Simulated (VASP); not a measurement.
# RbSr3 (Pm-3m) in VASP: further runs

RbSr3 is run at these levels: PBEsol; tasks: single point.

Program: VASP 6.6.1. These are calculated values, not measurements. Logs are shortened: lines on timing, memory, paths and dates and some standing lists are left out, and cuts for length are marked.

**1. The cell of the first run**

It takes space group Pm-3m (No. 221, cubic). Conventional cell: a = 6.191 Å, b = 6.191 Å, c = 6.191 Å, α = 90.00°, β = 90.00°, γ = 90.00°. Rb (site symmetry m-3m) has 12 Sr at 4.38 Å within 5.7 Å. Within 5.7 Å of Sr (site symmetry 4/mmm) lie 4 Rb at 4.38 Å and 8 Sr at 4.38 Å.

**2. Single point, PBEsol**

File INCAR:

```
SYSTEM = RbSr3
PREC     = Accurate       ! precision mode
ENCUT    = 520            ! plane-wave cutoff, eV
EDIFF    = 1E-6           ! SCF threshold, eV
ISMEAR   = -1             ! smearing method
SIGMA    = 0.1            ! smearing width, eV
LREAL    = .False.        ! projectors in reciprocal space
LASPH    = .True.         ! aspherical terms in the spheres
NELM     = 80             ! most SCF steps
ALGO     = Normal         ! electronic algorithm
ISIF     = 2              ! what is computed and relaxed
LWAVE    = .False.        ! write WAVECAR
LCHARG   = .False.        ! write CHGCAR
GGA      = PS             ! functional
NBANDS   = 28             ! bands
```

File KPOINTS:

```
Automatic mesh
0
Gamma
  4 4 4
  0 0 0
```

File POSCAR:

```
RbSr3
1.0
    6.1913516228      0.0000000000      0.0000000000
    0.0000000000      6.1913516228      0.0000000000
    0.0000000000      0.0000000000      6.1913516228
Rb Sr
1 3
Direct
    0.0000000000      0.0000000000      0.0000000000
    0.0000000000      0.5000000000      0.5000000000
    0.5000000000      0.0000000000      0.5000000000
    0.5000000000      0.5000000000      0.0000000000
```

Potentials or basis: VASP PAW PBE potentials, release 64 (Rb_sv, Sr_sv).

Command:

```bash
$ cat potpaw_PBE.64/Rb_sv/POTCAR potpaw_PBE.64/Sr_sv/POTCAR > POTCAR
$ mpirun -np 1 vasp_std > vasp.out
```

OUTCAR:

```text
SYSTEM = RbSr3
   PREC = Accurate
   ENCUT = 520
   EDIFF = 1E-6
   ISMEAR = -1
   LREAL = .False.
   LASPH = .True.
   NELM = 80
   ISIF = 2
   GGA = PS

 ion  position               nearest neighbor table
   1  0.000  0.000  0.000-   2 4.38   3 4.38   4 4.38   2 4.38   3 4.38   2 4.38   4 4.38   2 4.38
                             3 4.38   4 4.38   3 4.38   4 4.38
   2  0.000  0.500  0.500-   1 4.38   3 4.38   4 4.38   1 4.38   4 4.38   1 4.38   3 4.38   1 4.38
                             3 4.38   4 4.38   4 4.38   3 4.38
   3  0.500  0.000  0.500-   1 4.38   2 4.38   4 4.38   1 4.38   4 4.38   2 4.38   4 4.38   4 4.38
                             1 4.38   2 4.38   1 4.38   2 4.38
   4  0.500  0.500  0.000-   1 4.38   2 4.38   3 4.38   2 4.38   3 4.38   1 4.38   3 4.38   3 4.38
                             1 4.38   2 4.38   2 4.38   1 4.38

  LATTYP: Found a simple cubic cell.
 ALAT       =     6.1913516228

  Lattice vectors:

 A1 = (   6.1913516228,   0.0000000000,   0.0000000000)
 A2 = (   0.0000000000,   6.1913516228,   0.0000000000)
 A3 = (   0.0000000000,   0.0000000000,   6.1913516228)

Analysis of symmetry for initial positions (statically):
=====================================================================
 Subroutine PRICEL returns:
 Original cell was already a primitive cell.

 Routine SETGRP: Setting up the symmetry group for a
 simple cubic supercell.

 Subroutine GETGRP returns: Found 48 space group operations
 (whereof 48 operations were pure point group operations)
 out of a pool of 48 trial point group operations.

The static configuration has the point symmetry O_h .

Analysis of symmetry for dynamics (positions and initial velocities):
=====================================================================
 Subroutine PRICEL returns:
 Original cell was already a primitive cell.

 Routine SETGRP: Setting up the symmetry group for a
 simple cubic supercell.

 Subroutine GETGRP returns: Found 48 space group operations
 (whereof 48 operations were pure point group operations)
 out of a pool of 48 trial point group operations.

The dynamic configuration has the point symmetry O_h .

 Subroutine INISYM returns: Found 48 space group operations
 (whereof 48 operations are pure point group operations),
 and found     1 'primitive' translations

----------------------------------------------------------------------------------------

                                     Primitive cell

  volume of cell :     237.3321

  direct lattice vectors                    reciprocal lattice vectors
     6.191351623  0.000000000  0.000000000     0.161515621  0.000000000  0.000000000
     0.000000000  6.191351623  0.000000000     0.000000000  0.161515621  0.000000000
     0.000000000  0.000000000  6.191351623     0.000000000  0.000000000  0.161515621

  length of vectors
     6.191351623  6.191351623  6.191351623     0.161515621  0.161515621  0.161515621

  position of ions in fractional coordinates (direct lattice)
     0.000000000  0.000000000  0.000000000
     0.000000000  0.500000000  0.500000000
     0.500000000  0.000000000  0.500000000
     0.500000000  0.500000000  0.000000000

  ion indices of the primitive-cell ions
   primitive index   ion index
                 1           1
                 2           2
                 3           3
                 4           4

----------------------------------------------------------------------------------------

 KPOINTS: Automatic mesh

Automatic generation of k-mesh.
 Grid dimensions read from file:
 generate k-points for:    4    4    4

 Generating k-lattice:

  Cartesian coordinates                     Fractional coordinates (reciprocal lattice)
     0.040378905  0.000000000  0.000000000     0.250000000  0.000000000  0.000000000
     0.000000000  0.040378905  0.000000000     0.000000000  0.250000000  0.000000000
     0.000000000  0.000000000  0.040378905     0.000000000  0.000000000  0.250000000

  Length of vectors
     0.040378905  0.040378905  0.040378905

  Shift w.r.t. Gamma in fractional coordinates (k-lattice)
     0.000000000  0.000000000  0.000000000

 Subroutine IBZKPT returns following result:
 ===========================================

 Found     10 irreducible k-points:

 Following reciprocal coordinates:
            Coordinates               Weight
  0.000000  0.000000  0.000000      1.000000
  0.250000  0.000000  0.000000      6.000000
  0.500000  0.000000  0.000000      3.000000
  0.250000  0.250000  0.000000     12.000000
  0.500000  0.250000  0.000000     12.000000
  0.500000  0.500000  0.000000      3.000000
  0.250000  0.250000  0.250000      8.000000
  0.500000  0.250000  0.250000     12.000000
  0.500000  0.500000  0.250000      6.000000
  0.500000  0.500000  0.500000      1.000000
   k-points           NKPTS =     10   k-points in BZ     NKDIM =     10   number of bands    NBANDS=     28
   number of dos      NEDOS =    301   number of ions     NIONS =      4
   total plane-waves  NPLWV = 110592
   dimension x,y,z NGX =    48 NGY =   48 NGZ =   48
   dimension x,y,z NGXF=    96 NGYF=   96 NGZF=   96
   ions per type =               1   3
   NGX,Y,Z   is equivalent  to a cutoff of  12.89, 12.89, 12.89 a.u.
   NGXF,Y,Z  is equivalent  to a cutoff of  25.78, 25.78, 25.78 a.u.
 SYSTEM =  RbSr3
   PREC   = accura    normal or accurate (medium, high low for compatibility)
   ISTART =      0    job   : 0-new  1-cont  2-samecut
   ICHARG =      2    charge: 1-file 2-atom 10-const
   ISPIN  =      1    spin polarized calculation?
   LNONCOLLINEAR =      F non collinear calculations
   LSORBIT =      F    spin-orbit coupling
   LASPH  =      T    aspherical Exc in radial PAW
   ENCUT  =  520.0 eV  38.22 Ry    6.18 a.u.  11.51 11.51 11.51*2*pi/ulx,y,z
   NELM   =     80;   NELMIN=  2; NELMDL= -5     # of ELM steps
   EDIFF  = 0.1E-05   stopping-criterion for ELM
   LREAL  =      F    real-space projection
   EDIFFG = 0.1E-04   stopping-criterion for IOM
   NSW    =      0    number of steps for IOM
   IBRION =     -1    ionic relax: 0-MD 1-quasi-New 2-CG
   NFREE  =      0    steps in history (QN), initial steepest desc. (CG)
   ISIF   =      2    stress and relaxation
   ISYM   =      2    0-nonsym 1-usesym 2-fastsym
   POTIM  = 0.5000    time-step for ionic-motion
   TEBEG  =    0.0;   TEEND  =   0.0 temperature during run
   PSTRESS=    0.0 pullay stress
   NELECT =      39.0000    total number of electrons
   NUPDOWN=      -1.0000    fix difference up-down
   EMIN   =  10.00;   EMAX   =-10.00  energy-range for DOS
   EFERMI =   0.00;   METHOD = LEGACY
   ISMEAR =    -1;   SIGMA  =   0.10  broadening in eV -4-tet -1-fermi 0-gaus
   EFERMI_NEDOS =   21; number of points for ismear=-14 and -15
   IALGO  =     38    algorithm
   IMIX   =      4    mixing-type and parameters
     AMIX     =   0.40;   BMIX     =  1.00
     AMIX_MAG =   1.60;   BMIX_MAG =  1.00
  volume/ion in A,a.u.               =      59.33       400.40
  Fermi-wavevector in a.u.,A,eV,Ry     =   0.896694  1.694506 10.939901  0.804060
  Thomas-Fermi vector in A             =   2.019185
   LORBIT       =      0    0 simple, 1 ext, 2 COOP (PROOUT), +10 PAW based schemes
   GGA     = PS    functional components
   LHFCALC =     F    Hartree Fock is set to
   AEXX    =    0.0000 exact exchange contribution
   IVDW    =     0    specifies the selected vdW correction
   LEPSILON=     F    determine dielectric tensor
   LRPA    =     F    only Hartree local field effects (RPA)
 non-spin polarized calculation
  energy-cutoff  :      520.00
  volume of cell :      237.33
 maximum number of plane-waves:      6432
 NGX is ok and might be reduce to    48
   NGX = 23   NGY = 23   NGZ = 23

 number of electron      39.0000000 magnetization

 Free energy of the ion-electron system (eV)
  ---------------------------------------------------
  ext. energy  EPLUGINS =         0.00000000
  ---------------------------------------------------
  free energy    TOTEN  =        -6.07547325 eV

  energy without entropy =       -5.92332295  energy(sigma->0) =       -5.99939810

 E-fermi :   1.1156     XC(G=0):  -7.0885

 val. band max:        1.0981925167   @ k =   0.5000   0.2500   0.2500
 cond. band min:       1.1642178997   @ k =   0.5000   0.2500   0.0000
 fundamental gap:      0.0660253829
 Fermi energy:         1.1155624244

 k-point     1 :       0.0000    0.0000    0.0000
  band No.  band energies     occupation
      1     -35.6882      2.00000
      2     -35.6786      2.00000
      3     -35.6786      2.00000
      4     -26.8066      2.00000
      5     -17.7179      2.00000
      6     -17.7179      2.00000
[... 20 lines left out ...]
     27       3.6885      0.00000
     28       3.6885      0.00000

 k-point     2 :       0.2500    0.0000    0.0000
  band No.  band energies     occupation
      1     -35.6870      2.00000
      2     -35.6798      2.00000
      3     -35.6786      2.00000
      4     -26.8066      2.00000
      5     -17.7101      2.00000
      6     -17.7101      2.00000
[... 20 lines left out ...]
     27       3.3036      0.00000
     28       3.8132      0.00000

 k-point     3 :       0.5000    0.0000    0.0000
  band No.  band energies     occupation
      1     -35.6850      2.00000
      2     -35.6818      2.00000
      3     -35.6786      2.00000
      4     -26.8066      2.00000
      5     -17.6991      2.00000
      6     -17.6991      2.00000
[... 20 lines left out ...]
     27       3.1346      0.00000
     28       3.1510      0.00000

 k-point     4 :       0.2500    0.2500    0.0000
  band No.  band energies     occupation
      1     -35.6859      2.00000
      2     -35.6802      2.00000
      3     -35.6793      2.00000
      4     -26.8066      2.00000
      5     -17.7143      2.00000
      6     -17.7022      2.00000
[... 144 lines left out ...]
     27       3.1369      0.00000
     28       3.4904      0.00000

 k-point     9 :       0.5000    0.5000    0.2500
  band No.  band energies     occupation
      1     -35.6818      2.00000
      2     -35.6818      2.00000
      3     -35.6818      2.00000
      4     -26.8065      2.00000
      5     -17.7231      2.00000
      6     -17.7105      2.00000
[... 20 lines left out ...]
     27       3.1711      0.00000
     28       3.3327      0.00000

 k-point    10 :       0.5000    0.5000    0.5000
  band No.  band energies     occupation
      1     -35.6818      2.00000
      2     -35.6818      2.00000
      3     -35.6818      2.00000
      4     -26.8064      2.00000
      5     -17.7237      2.00000
      6     -17.7234      2.00000
[... 20 lines left out ...]
     27       3.1250      0.00000
     28       3.5090      0.00000

------------------------ aborting loop because EDIFF is reached ----------------------------------------

  FORCE on cell =-STRESS in cart. coord.  units (eV):
  Direction    XX          YY          ZZ          XY          YZ          ZX
  --------------------------------------------------------------------------------------
  -------------------------------------------------------------------------------------
  Total       -0.2858821     -0.2858821     -0.2858821     -0.0000000      0.0000000      0.0000000
  in kB       -1.9299284     -1.9299284     -1.9299284     -0.0000000      0.0000000      0.0000000
  external PRESSURE =      -1.9299284 kB  Pullay stress =       0.0000000 kB

 VOLUME and BASIS-vectors are now :
 -----------------------------------------------------------------------------
  energy-cutoff  :      520.00
  volume of cell :      237.33
      direct lattice vectors                 reciprocal lattice vectors
     6.191351623  0.000000000  0.000000000     0.161515621  0.000000000  0.000000000
     0.000000000  6.191351623  0.000000000     0.000000000  0.161515621  0.000000000
     0.000000000  0.000000000  6.191351623     0.000000000  0.000000000  0.161515621

 POSITION                                       TOTAL-FORCE (eV/Angst)
 -----------------------------------------------------------------------------------
      0.00000      0.00000      0.00000         0.000000      0.000000      0.000000
      0.00000      3.09568      3.09568         0.000000      0.000000      0.000000
      3.09568      0.00000      3.09568         0.000000      0.000000      0.000000
      3.09568      3.09568      0.00000         0.000000      0.000000      0.000000
 -----------------------------------------------------------------------------------
    total drift:                                0.000000     -0.000000     -0.000000

  FREE ENERGIE OF THE ION-ELECTRON SYSTEM (eV)
  ---------------------------------------------------
  free  energy   TOTEN  =        -6.0754732478 eV

  energy  without entropy=       -5.9233229466  energy(sigma->0) =       -5.99939810
```

It took 49 s on 1 thread of AMD EPYC 7R13 (Zen 3), shared host; peak memory 0.3 GiB.

What came out:

| Quantity | Value |
| --- | --- |
| Free energy | -6.0755 eV |
| Pressure | -0.2 GPa |

Caveat: the PAW data sets were made with another functional, which shifts forces and pressure a little.

**3. Single point, PBEsol**

This run uses another cell than the first one, of 62.58 Å³/atom, 1.055 times its volume.

File INCAR:

```
ALGO = Normal ; EDIFF = 1E-6
ENCUT = 520 ; GGA = PS
ISIF = 2 ; ISMEAR = -1
LASPH = T ; LCHARG = F
LREAL = F ; LWAVE = F
NBANDS = 28 ; NELM = 80
PREC = Accurate ; SIGMA = 0.1
```

File KPOINTS:

```
k-points
0
Gamma
  4 4 4
```

File POSCAR:

```
RbSr3
1.0
    6.3024308759      0.0000000000      0.0000000000
    0.0000000000      6.3024308759      0.0000000000
    0.0000000000      0.0000000000      6.3024308759
Rb Sr
1 3
Direct
    0.0000000000      0.0000000000      0.0000000000
    0.0000000000      0.5000000000      0.5000000000
    0.5000000000      0.0000000000      0.5000000000
    0.5000000000      0.5000000000      0.0000000000
```

Potentials or basis: VASP PAW PBE potentials, release 64 (Rb_sv, Sr_sv).

Command:

```bash
$ cat potpaw_PBE.64/Rb_sv/POTCAR potpaw_PBE.64/Sr_sv/POTCAR > POTCAR
$ mpirun -np 1 vasp_std > vasp.out
```

Run time: 51 s. Hardware: 1 thread of AMD EPYC 7R13 (Zen 3), shared host; peak memory 0.31 GiB.

Results (log left out):

- Free energy: -6.0433 eV
- Pressure: -0.6 GPa

Levels at points of the mesh, in eV from the Fermi level:
```csv
k point,band 16,band 17,band 18,band 19,band 20,band 21,band 22,band 23,band 24,band 25
"(0.00, 0.00, 0.00)",-12.09,-3.21,-0.31,-0.31,-0.27,0.63,0.63,0.63,1.12,1.12
"(0.50, 0.00, 0.00)",-12.09,-2.21,-1.90,0.27,0.46,0.81,0.81,0.84,0.84,1.06
"(0.50, 0.50, 0.00)",-12.09,-1.30,-1.16,-1.16,-0.67,0.76,1.13,1.13,1.21,1.21
"(0.50, 0.50, 0.50)",-12.10,-0.97,-0.97,-0.97,-0.30,-0.06,0.36,0.36,0.36,1.96
```

Caveat: the PAW data sets were made with another functional, which shifts forces and pressure a little.
